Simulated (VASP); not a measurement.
A VASP 6.6.1 single-point calculation on LuN

INCAR

```
LWAVE = .FALSE.
ISIF = 2
EDIFF = 1E-7
LASPH = .TRUE.
METAGGA = RTPSS
NELM = 120
NBANDS = 14
SIGMA = 0.005
ENCUT = 520
NSW = 0
ISMEAR = 0
LREAL = .FALSE.
LCHARG = .FALSE.
PREC = Accurate
IBRION = -1
```

KPOINTS

```
KPOINTS created by Atomic Simulation Environment
0
Gamma
10 10 10
0 0 0
```

POSCAR

```
Lu N
 1.0000000000000000
     0.0000000000000000    2.3210555589999999    2.3210555589999999
     2.3210555589999999    0.0000000000000000    2.3210555589999999
     2.3210555589999999    2.3210555589999999    0.0000000000000000
 Lu  N
   1   1
Cartesian
  0.0000000000000000  0.0000000000000000  0.0000000000000000
  2.3210555589999999  2.3210555589999999  2.3210555589999999
```

The recommended PBE PAW datasets give the neutral cell 14 valence electrons.

Command

```
mpirun -np 1 vasp_std
```

OSZICAR

```
N       E                     dE             d eps       ncg     rms          rms(c)
DAV:   1     0.930776002588E+02    0.93078E+02   -0.69863E+03  1766   0.131E+03
DAV:   2     0.272556401985E+02   -0.65822E+02   -0.60767E+02  2116   0.446E+02
DAV:   3     0.241005168140E+02   -0.31551E+01   -0.31293E+01  1938   0.992E+01
DAV:   4     0.240750070888E+02   -0.25510E-01   -0.25475E-01  1860   0.483E+00
DAV:   5     0.240747928627E+02   -0.21423E-03   -0.21419E-03  1846   0.343E-01    0.364E+01
DAV:   6     0.182635945361E+02   -0.58112E+01   -0.67197E+00  1970   0.299E+01    0.228E+01
DAV:   7     0.180933686568E+02   -0.17023E+00   -0.11577E+00  2228   0.130E+01    0.968E+00
DAV:   8     0.181015179406E+02    0.81493E-02   -0.11131E+00  2138   0.113E+01    0.202E+00
DAV:   9     0.181917824740E+02    0.90265E-01   -0.29460E-01  2186   0.638E+00    0.282E-01
DAV:  10     0.181819262935E+02   -0.98562E-02   -0.79170E-03  1930   0.975E-01    0.322E-01
DAV:  11     0.181817946077E+02   -0.13169E-03   -0.34438E-04  2134   0.232E-01    0.760E-02
DAV:  12     0.181818528682E+02    0.58260E-04   -0.15603E-04  2080   0.163E-01    0.156E-02
DAV:  13     0.181818449512E+02   -0.79170E-05   -0.44450E-06  1972   0.198E-02    0.275E-03
DAV:  14     0.181818449003E+02   -0.50850E-07   -0.24211E-07  1604   0.494E-03
   1 F= 0.18181845E+02 E0= 0.18181845E+02  d E =-.859800E-12
```

Standard output (part)

```
POSCAR found type information on POSCAR LuN
 POSCAR found :  2 types and       2 ions
 LDA part: xc-table for (None), standard interpolation
 POSCAR, INCAR and KPOINTS ok, starting setup
 WAVECAR not read
 entering main loop
```

From OUTCAR

```
k-points           NKPTS =     47   k-points in BZ     NKDIM =     47   number of bands    NBANDS=     14

   NELECT =      14.0000    total number of electrons

   dimension x,y,z NGX =    24 NGY =   24 NGZ =   24
   dimension x,y,z NGXF=    48 NGYF=   48 NGZF=   48

  energy-cutoff  :      520.00
  volume of cell :       25.01
      direct lattice vectors                 reciprocal lattice vectors
     0.000000000  2.321055559  2.321055559    -0.215419229  0.215419229  0.215419229
     2.321055559  0.000000000  2.321055559     0.215419229 -0.215419229  0.215419229
     2.321055559  2.321055559  0.000000000     0.215419229  0.215419229 -0.215419229

 k-points in reciprocal lattice and weights: KPOINTS created by Atomic Simulation Env
   0.00000000  0.00000000  0.00000000       0.001
   0.10000000  0.00000000  0.00000000       0.008
   0.20000000  0.00000000  0.00000000       0.008
   0.30000000  0.00000000  0.00000000       0.008
   0.40000000  0.00000000  0.00000000       0.008
   0.50000000  0.00000000  0.00000000       0.004
   0.10000000  0.10000000  0.00000000       0.006
   0.20000000  0.10000000  0.00000000       0.024
   ...

 E-fermi :   4.1582

 k-point     1 :       0.0000    0.0000    0.0000
  band No.  band energies     occupation
      1     -20.2079      2.00000
      2     -20.2079      2.00000
      3     -20.2079      2.00000
      4     -10.3399      2.00000
      5       4.1783      0.00000
      6       4.1783      0.00000
      7       4.1783      0.00000
      8       7.8352      0.00000
      9       7.8352      0.00000
     10       7.8352      0.00000
     11       8.5196      0.00000
     12      10.5493      0.00000
     13      10.5493      0.00000
     14      16.0989      0.00000

 k-point     2 :       0.1000    0.0000    0.0000
  band No.  band energies     occupation
      1     -20.3350      2.00000
      2     -20.2168      2.00000
      3     -20.2168      2.00000
      4     -10.1129      2.00000
      5       3.3547      2.00000
      6       3.7742      2.00000
      7       3.7742      2.00000
      8       7.8858      0.00000
      9       8.1451      0.00000
     10       8.1451      0.00000
     11       9.2593      0.00000
     12      11.1591      0.00000
     13      11.1591      0.00000
     14      16.9276      0.00000

 k-point     3 :       0.2000    0.0000    0.0000
  band No.  band energies     occupation
      1     -20.6482      2.00000
      2     -20.2398      2.00000
      3     -20.2398      2.00000
      4      -9.5188      2.00000
      5       1.8117      2.00000
      6       2.9552      2.00000
      7       2.9552      2.00000
      8       8.0731      0.00000
      9       8.9676      0.00000
     10       8.9676      0.00000
     11      10.7370      0.00000
     12      12.6333      0.00000
     13      12.6333      0.00000
     14      18.9375      0.00000

 k-point     4 :       0.3000    0.0000    0.0000
  band No.  band energies     occupation
      1     -21.0033      2.00000
      2     -20.2680      2.00000
      3     -20.2680      2.00000
      4      -8.7657      2.00000
      5       0.3344      2.00000
      6       2.1886      2.00000
      7       2.1886      2.00000
      8       8.6812      0.00000
      9      10.1527      0.00000
     10      10.1527      0.00000
     11      12.0242      0.00000
     12      14.4140      0.00000
     13      14.4140      0.00000
     14      20.2952      0.00000

 ...

  Total        1.7916733      1.7916733      1.7916733      0.0000000     -0.0000000     -0.0000000
  in kB      114.7843793    114.7843793    114.7843793      0.0000000     -0.0000000     -0.0000000
  external PRESSURE =     114.7843793 kB  Pullay stress =       0.0000000 kB

 POSITION                                       TOTAL-FORCE (eV/Angst)
 -----------------------------------------------------------------------------------
      0.00000      0.00000      0.00000        -0.000000      0.000000      0.000000
      2.32106      2.32106      2.32106         0.000000     -0.000000      0.000000
 -----------------------------------------------------------------------------------
    total drift:                                0.000000     -0.000000     -0.000000

  FREE ENERGIE OF THE ION-ELECTRON SYSTEM (eV)
  ---------------------------------------------------
  free  energy   TOTEN  =        18.1818449003 eV

  energy  without entropy=       18.1818449003  energy(sigma->0) =       18.18184490
```

It converged. Results: gap between bands v and c on the k mesh -0.04 eV (bands overlap: a metal); least direct gap on the k mesh 0.51 eV; pressure 11.5 GPa. Band v is the last that the valence electrons fill when counted band by band, and c is the next.

On sound settings PBE gives a gap of 0.06 eV on its mesh and a pressure of 14.7 GPa for the intended cell.

The run took about 38 s on one core of a shared host (Intel Xeon Platinum 8488C) and held 0.16 GiB at most.
